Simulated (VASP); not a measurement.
# NbReSi (P-62m) in VASP: notebook

NbReSi is run at these levels: PBEsol; tasks: single point.

Everything below comes from runs of VASP 6.6.1. Logs are shortened: lines on timing, memory, paths and dates and some standing lists are left out, and cuts for length are marked.

## (1) The cell of the first run

It takes space group P-62m (No. 189, hexagonal). Conventional cell: a = 6.817 Å, b = 6.817 Å, c = 3.277 Å, α = 90.00°, β = 90.00°, γ = 120.00°. Nb (site symmetry m2m) has 5 Si at 2.65 to 2.74 Å and 6 Re at 2.83 to 2.91 Å and 6 Nb at 3.28 to 3.60 Å within 3.7 Å. Within 3.4 Å of Si (site symmetry -6) lie 3 Re at 2.56 Å and 6 Nb at 2.65 Å and 2 Si at 3.28 Å. Within 3.3 Å of Si (site symmetry -62m) lie 6 Re at 2.41 Å and 3 Nb at 2.74 Å and 2 Si at 3.28 Å. Within 3.3 Å of Re (site symmetry m2m) lie 4 Si at 2.41 to 2.56 Å and 6 Nb at 2.83 to 2.91 Å and 4 Re at 3.06 to 3.28 Å.

## (2) Single point, PBEsol

INCAR

```
ALGO = All
EDIFF = 1E-6
ENCUT = 590
GGA = PS
GGA_COMPAT = F
ISEARCH = 1
ISIF = 2
ISMEAR = 0
KPAR = 4
LASPH = T
LCHARG = F
LREAL = F
LWAVE = F
NBANDS = 46
NELM = 300
PREC = Accurate
SIGMA = 0.1
```

KPOINTS

```
k-points
0
Gamma
  6 6 12
```

POSCAR

```
NbReSi
1.0
    6.8173765621      0.0000000000      0.0000000000
   -3.4086882810      5.9040212899      0.0000000000
    0.0000000000      0.0000000000      3.2769738678
Nb Si Re
3 3 3
Direct
    0.4016842411      0.4016842411      0.5000000000
    0.5983157589      0.0000000000      0.5000000000
    0.0000000000      0.5983157589      0.5000000000
    0.6666666667      0.3333333333      0.0000000000
    0.3333333333      0.6666666667      0.0000000000
    0.0000000000      0.0000000000      0.5000000000
    0.7410270794      0.7410270794      0.0000000000
    0.2589729206      0.0000000000      0.0000000000
    0.0000000000      0.2589729206      0.0000000000
```

Potentials or basis: VASP PAW PBE potentials, release 64 (Nb_sv, Si, Re).

Started as:

```sh
cat potpaw_PBE.64/Nb_sv/POTCAR potpaw_PBE.64/Si/POTCAR potpaw_PBE.64/Re/POTCAR > POTCAR
mpirun -np 4 vasp_std > vasp.out
```

OUTCAR:

```text
EDIFF = 1E-6
   ENCUT = 590
   GGA = PS
   ISIF = 2
   ISMEAR = 0
   LASPH = T
   LREAL = F
   NELM = 300
   PREC = Accurate

 ion  position               nearest neighbor table
   1  0.402  0.402  0.500-   5 2.65   5 2.65   4 2.65   4 2.65   6 2.74   7 2.83   7 2.83   8 2.91
                             8 2.91   9 2.91   9 2.91
   2  0.598  0.000  0.500-   4 2.65   4 2.65   5 2.65   5 2.65   6 2.74   8 2.83   8 2.83   7 2.91
                             7 2.91   9 2.91   9 2.91
   3  0.000  0.598  0.500-   5 2.65   5 2.65   4 2.65   4 2.65   6 2.74   9 2.83   9 2.83   8 2.91
                             8 2.91   7 2.91   7 2.91
   4  0.667  0.333  0.000-   9 2.56   8 2.56   7 2.56   2 2.65   2 2.65   3 2.65   3 2.65   1 2.65
                             1 2.65
   5  0.333  0.667  0.000-   8 2.56   9 2.56   7 2.56   3 2.65   3 2.65   2 2.65   2 2.65   1 2.65
                             1 2.65
   6  0.000  0.000  0.500-   9 2.41   9 2.41   7 2.41   7 2.41   8 2.41   8 2.41   3 2.74   1 2.74
                             2 2.74
   7  0.741  0.741  0.000-   6 2.41   6 2.41   4 2.56   5 2.56   1 2.83   1 2.83   2 2.91   2 2.91
                             3 2.91   3 2.91   9 3.06   8 3.06
   8  0.259  0.000  0.000-   6 2.41   6 2.41   5 2.56   4 2.56   2 2.83   2 2.83   1 2.91   1 2.91
                             3 2.91   3 2.91   9 3.06   7 3.06
   9  0.000  0.259  0.000-   6 2.41   6 2.41   4 2.56   5 2.56   3 2.83   3 2.83   2 2.91   2 2.91
                             1 2.91   1 2.91   7 3.06   8 3.06

  LATTYP: Found a hexagonal cell.
 ALAT       =     6.8173765621
 C/A-ratio  =     0.4806796042

  Lattice vectors:

 A1 = (   6.8173765621,   0.0000000000,   0.0000000000)
 A2 = (  -3.4086882810,   5.9040212899,   0.0000000000)
 A3 = (   0.0000000000,   0.0000000000,   3.2769738678)

Analysis of symmetry for initial positions (statically):
=====================================================================
 Subroutine PRICEL returns:
 Original cell was already a primitive cell.

 Routine SETGRP: Setting up the symmetry group for a
 hexagonal supercell.

 Subroutine GETGRP returns: Found 12 space group operations
 (whereof 12 operations were pure point group operations)
 out of a pool of 24 trial point group operations.

The static configuration has the point symmetry D_3h.

Analysis of symmetry for dynamics (positions and initial velocities):
=====================================================================
 Subroutine PRICEL returns:
 Original cell was already a primitive cell.

 Routine SETGRP: Setting up the symmetry group for a
 hexagonal supercell.

 Subroutine GETGRP returns: Found 12 space group operations
 (whereof 12 operations were pure point group operations)
 out of a pool of 24 trial point group operations.

The dynamic configuration has the point symmetry D_3h.

 Subroutine INISYM returns: Found 12 space group operations
 (whereof 12 operations are pure point group operations),
 and found     1 'primitive' translations

----------------------------------------------------------------------------------------

                                     Primitive cell

  volume of cell :     131.8980

  direct lattice vectors                    reciprocal lattice vectors
     6.817376562  0.000000000  0.000000000     0.146683991  0.084688041  0.000000000
    -3.408688281  5.904021290  0.000000000     0.000000000  0.169376083  0.000000000
     0.000000000  0.000000000  3.276973868     0.000000000  0.000000000  0.305159589

  length of vectors
     6.817376562  6.817376562  3.276973868     0.169376083  0.169376083  0.305159589

  position of ions in fractional coordinates (direct lattice)
     0.401684241  0.401684241  0.500000000
     0.598315759  0.000000000  0.500000000
     0.000000000  0.598315759  0.500000000
     0.666666667  0.333333333  0.000000000
     0.333333333  0.666666667  0.000000000
     0.000000000  0.000000000  0.500000000
     0.741027079  0.741027079  0.000000000
     0.258972921  0.000000000  0.000000000
     0.000000000  0.258972921  0.000000000

  ion indices of the primitive-cell ions
   primitive index   ion index
                 1           1
                 2           2
                 3           3
                 4           4
                 5           5
                 6           6
                 7           7
                 8           8
                 9           9

----------------------------------------------------------------------------------------

 KPOINTS: k-points

Automatic generation of k-mesh.
 Grid dimensions read from file:
 generate k-points for:    6    6   12

 Generating k-lattice:

  Cartesian coordinates                     Fractional coordinates (reciprocal lattice)
     0.024447332  0.014114674  0.000000000     0.166666667  0.000000000  0.000000000
     0.000000000  0.028229347  0.000000000     0.000000000  0.166666667  0.000000000
     0.000000000  0.000000000  0.025429966     0.000000000  0.000000000  0.083333333

  Length of vectors
     0.028229347  0.028229347  0.025429966

  Shift w.r.t. Gamma in fractional coordinates (k-lattice)
     0.000000000  0.000000000  0.000000000

 Subroutine IBZKPT returns following result:
 ===========================================

 Found     49 irreducible k-points:

 Following reciprocal coordinates:
            Coordinates               Weight
  0.000000  0.000000  0.000000      1.000000
  0.166667  0.000000  0.000000      6.000000
  0.333333 -0.000000  0.000000      6.000000
  0.500000  0.000000  0.000000      3.000000
  0.166667  0.166667  0.000000      6.000000
  0.333333  0.166667  0.000000     12.000000
[... 16 lines left out ...]
  0.166667  0.000000  0.250000     12.000000
  0.333333 -0.000000  0.250000     12.000000
 [... further k-points ...]
   k-points           NKPTS =     49   k-points in BZ     NKDIM =     49   number of bands    NBANDS=     46
   number of dos      NEDOS =    301   number of ions     NIONS =      9
   total plane-waves  NPLWV =  81648
   dimension x,y,z NGX =    54 NGY =   54 NGZ =   28
   dimension x,y,z NGXF=   108 NGYF=  108 NGZF=   56
   ions per type =               3   3   3
   NGX,Y,Z   is equivalent  to a cutoff of  13.17, 13.17, 14.20 a.u.
   NGXF,Y,Z  is equivalent  to a cutoff of  26.34, 26.34, 28.41 a.u.
 SYSTEM =  unknown system
   PREC   = accura    normal or accurate (medium, high low for compatibility)
   ISTART =      0    job   : 0-new  1-cont  2-samecut
   ICHARG =      2    charge: 1-file 2-atom 10-const
   ISPIN  =      1    spin polarized calculation?
   LNONCOLLINEAR =      F non collinear calculations
   LSORBIT =      F    spin-orbit coupling
   LASPH  =      T    aspherical Exc in radial PAW
   ENCUT  =  590.0 eV  43.36 Ry    6.59 a.u.  13.50 13.50  6.49*2*pi/ulx,y,z
   NELM   =    300;   NELMIN=  2; NELMDL= -5     # of ELM steps
   EDIFF  = 0.1E-05   stopping-criterion for ELM
   LREAL  =      F    real-space projection
   EDIFFG = 0.1E-04   stopping-criterion for IOM
   NSW    =      0    number of steps for IOM
   IBRION =     -1    ionic relax: 0-MD 1-quasi-New 2-CG
   NFREE  =      0    steps in history (QN), initial steepest desc. (CG)
   ISIF   =      2    stress and relaxation
   ISYM   =      2    0-nonsym 1-usesym 2-fastsym
   POTIM  = 0.5000    time-step for ionic-motion
   TEBEG  =    0.0;   TEEND  =   0.0 temperature during run
   PSTRESS=    0.0 pullay stress
   NELECT =      72.0000    total number of electrons
   NUPDOWN=      -1.0000    fix difference up-down
   EMIN   =  10.00;   EMAX   =-10.00  energy-range for DOS
   EFERMI =   0.00;   METHOD = LEGACY
   ISMEAR =     0;   SIGMA  =   0.10  broadening in eV -4-tet -1-fermi 0-gaus
   EFERMI_NEDOS =   21; number of points for ismear=-14 and -15
   IALGO  =     58    algorithm
   IMIX   =      4    mixing-type and parameters
     AMIX     =   0.40;   BMIX     =  1.00
     AMIX_MAG =   1.60;   BMIX_MAG =  1.00
  volume/ion in A,a.u.               =      14.66        98.90
  Fermi-wavevector in a.u.,A,eV,Ry     =   1.337949  2.528357 24.355897  1.790108
  Thomas-Fermi vector in A             =   2.466458
   LORBIT       =      0    0 simple, 1 ext, 2 COOP (PROOUT), +10 PAW based schemes
   GGA     = PS    functional components
   LHFCALC =     F    Hartree Fock is set to
   AEXX    =    0.0000 exact exchange contribution
   IVDW    =     0    specifies the selected vdW correction
   LEPSILON=     F    determine dielectric tensor
   LRPA    =     F    only Hartree local field effects (RPA)
 non-spin polarized calculation
 Gauss-broadening in eV      SIGMA  =   0.10
  energy-cutoff  :      590.00
  volume of cell :      131.90
 maximum number of plane-waves:      4332
 NGX is ok and might be reduce to    54
   NGX = 27   NGY = 27   NGZ = 13

 number of electron      72.0000001 magnetization

 Free energy of the ion-electron system (eV)
  ---------------------------------------------------
  ext. energy  EPLUGINS =         0.00000000
  ---------------------------------------------------
  free energy    TOTEN  =       -95.22176026 eV

  energy without entropy =      -95.19119163  energy(sigma->0) =      -95.20647594

 E-fermi :  11.1711     XC(G=0): -12.9318

 val. band max:       11.1685776925   @ k =   0.5000   0.0000   0.3333
 cond. band min:      11.1831758996   @ k =   0.0000   0.0000   0.0833
 fundamental gap:      0.0145982071
 Fermi energy:        11.1710846621

 k-point     1 :       0.0000    0.0000    0.0000
  band No.  band energies     occupation
      1     -44.1365      2.00000
      2     -44.1253      2.00000
      3     -44.1253      2.00000
      4     -20.4323      2.00000
      5     -20.3393      2.00000
      6     -20.3393      2.00000
[... 38 lines left out ...]
     45      12.8776      0.00000
     46      12.9656      0.00000
[... 1086 lines left out ...]
      6     -20.2996      2.00000
[... 38 lines left out ...]
     45      13.2497      0.00000
     46      13.4161      0.00000

 [... further k-points ...]

------------------------ aborting loop because EDIFF is reached ----------------------------------------

  FORCE on cell =-STRESS in cart. coord.  units (eV):
  Direction    XX          YY          ZZ          XY          YZ          ZX
  --------------------------------------------------------------------------------------
  -------------------------------------------------------------------------------------
  Total        0.3139787      0.3139787      0.2373270      0.0000000     -0.0000000      0.0000000
  in kB        3.8139292      3.8139292      2.8828338      0.0000000     -0.0000000      0.0000000
  external PRESSURE =       3.5035641 kB  Pullay stress =       0.0000000 kB

 VOLUME and BASIS-vectors are now :
 -----------------------------------------------------------------------------
  energy-cutoff  :      590.00
  volume of cell :      131.90
      direct lattice vectors                 reciprocal lattice vectors
     6.817376562  0.000000000  0.000000000     0.146683991  0.084688041  0.000000000
    -3.408688281  5.904021290  0.000000000     0.000000000  0.169376083  0.000000000
     0.000000000  0.000000000  3.276973868     0.000000000  0.000000000  0.305159589

 POSITION                                       TOTAL-FORCE (eV/Angst)
 -----------------------------------------------------------------------------------
      1.36922      2.37155      1.63849         0.004664      0.008078      0.000000
      4.07894      0.00000      1.63849        -0.009328     -0.000000      0.000000
     -2.03947      3.53247      1.63849         0.004664     -0.008078      0.000000
      3.40869      1.96801      0.00000        -0.000000     -0.000000      0.000000
     -0.00000      3.93601      0.00000        -0.000000     -0.000000      0.000000
      0.00000      0.00000      1.63849        -0.000000     -0.000000      0.000000
      2.52593      4.37504      0.00000        -0.026969     -0.046711      0.000000
      1.76552      0.00000      0.00000         0.053937     -0.000000      0.000000
     -0.88276      1.52898      0.00000        -0.026969      0.046711      0.000000
 -----------------------------------------------------------------------------------
    total drift:                                0.000001      0.000001     -0.000001

  FREE ENERGIE OF THE ION-ELECTRON SYSTEM (eV)
  ---------------------------------------------------
  free  energy   TOTEN  =       -95.2217602604 eV

  energy  without entropy=      -95.1911884922  energy(sigma->0) =      -95.20647438
```

Wall time 10 min (4 MPI ranks of Intel Xeon Platinum 8488C (Sapphire Rapids), shared host); peak memory 0.78 GiB.

What came out:

| Property | Result |
| --- | --- |
| Free energy | -95.2218 eV |
| Pressure | 0.4 GPa |
| Largest force | 0.054 eV/Å |
| Band gap on the k mesh | zero (bands 36 and 37 overlap by 1.15 eV) |

Forces in eV/Å, atoms in the order of the input:
```
Nb   0.005  0.008  0.000
Nb  -0.009  0.000  0.000
Nb   0.005 -0.008  0.000
Si   0.000  0.000  0.000
Si   0.000  0.000  0.000
Si   0.000  0.000  0.000
Re  -0.027 -0.047  0.000
Re   0.054  0.000  0.000
Re  -0.027  0.047  0.000
```

Levels at points of the mesh, in eV from the Fermi level:
```
           k point  band 32  band 33  band 34  band 35  band 36  band 37  band 38  band 39  band 40  band 41
(0.00, 0.00, 0.00)    -1.66    -1.66    -0.75    -0.55    -0.55     0.20     0.20     0.49     0.79     1.19
(0.50, 0.00, 0.00)    -1.65    -1.13    -1.02    -1.00    -0.95    -0.13     0.18     0.20     0.28     0.83
(0.00, 0.00, 0.50)    -1.95    -1.58    -1.47    -1.47     0.55     0.55     0.85     0.91     0.91     1.01
(0.50, 0.00, 0.50)    -2.19    -2.06    -2.00    -1.82     0.05     0.79     1.08     1.08     1.13     1.32
```

Caveat: the PAW data sets were made with another functional, which shifts forces and pressure a little; spin-orbit coupling is left out, which moves the levels of the heavy elements.

## (3) Single point, PBEsol (15.53 Å³/atom)

This run uses another cell than the first one, of 15.53 Å³/atom.

INCAR

```
PREC = Accurate
ENCUT = 590
EDIFF = 1E-6
ISMEAR = 0
SIGMA = 0.1
LREAL = F
LASPH = T
NELM = 300
ALGO = All
ISIF = 2
LWAVE = F
LCHARG = T
GGA = PS
LVHAR = T
NBANDS = 46
GGA_COMPAT = F
ISEARCH = 1
KPAR = 4
```

KPOINTS

```
regular mesh
0
Gamma
  6 6 12
```

POSCAR

```
NbReSi
1.0
    6.9285157395      0.0000000000      0.0000000000
   -3.4642578697      6.0002706409      0.0000000000
    0.0000000000      0.0000000000      3.3630474428
Nb Si Re
3 3 3
Direct
    0.4021669617      0.4021669617      0.5000000000
    0.5978330383      0.0000000000      0.5000000000
    0.0000000000      0.5978330383      0.5000000000
    0.6666666667      0.3333333333      0.0000000000
    0.3333333333      0.6666666667      0.0000000000
    0.0000000000      0.0000000000      0.5000000000
    0.7425871032      0.7425871032      0.0000000000
    0.2574128968      0.0000000000      0.0000000000
    0.0000000000      0.2574128968      0.0000000000
```

Potentials or basis: VASP PAW PBE potentials, release 64 (Nb_sv, Si, Re).

Started as:

```sh
cat potpaw_PBE.64/Nb_sv/POTCAR potpaw_PBE.64/Si/POTCAR potpaw_PBE.64/Re/POTCAR > POTCAR
mpirun -np 4 vasp_std > vasp.out
```

Run time: 8.8 min. Hardware: 4 MPI ranks of Intel Xeon Platinum 8488C (Sapphire Rapids), shared host; peak memory 0.82 GiB.

Results (log left out):

```yaml
Free_energy: -94.8846 eV
Pressure: -13.3 GPa
Largest_force: 0.042 eV/Å
Band_gap_on_the_k_mesh: zero (bands 36 and 37 overlap by 1.00 eV)
```

Forces in eV/Å, atoms in the order of the input:
```
Nb   0.003  0.005  0.000
Nb  -0.006  0.000  0.000
Nb   0.003 -0.005  0.000
Si   0.000  0.000  0.000
Si   0.000  0.000  0.000
Si   0.000  0.000  0.000
Re  -0.021 -0.037  0.000
Re   0.042  0.000  0.000
Re  -0.021  0.037  0.000
```

Levels at points of the mesh, in eV from the Fermi level:
| k point | band 33 | band 34 | band 35 | band 36 | band 37 | band 38 | band 39 | band 40 |
| --- | --- | --- | --- | --- | --- | --- | --- | --- |
| (0.00, 0.00, 0.00) | -1.62 | -0.73 | -0.51 | -0.51 | 0.14 | 0.14 | 0.44 | 0.58 |
| (0.50, 0.00, 0.00) | -1.10 | -1.07 | -0.99 | -0.87 | -0.20 | 0.15 | 0.17 | 0.29 |
| (0.00, 0.00, 0.50) | -1.52 | -1.42 | -1.42 | 0.51 | 0.51 | 0.58 | 0.69 | 0.69 |
| (0.50, 0.00, 0.50) | -1.91 | -1.89 | -1.75 | 0.07 | 0.53 | 0.82 | 0.87 | 0.97 |

Caveat: the cell stands under tension; the PAW data sets were made with another functional, which shifts forces and pressure a little; spin-orbit coupling is left out, which moves the levels of the heavy elements.
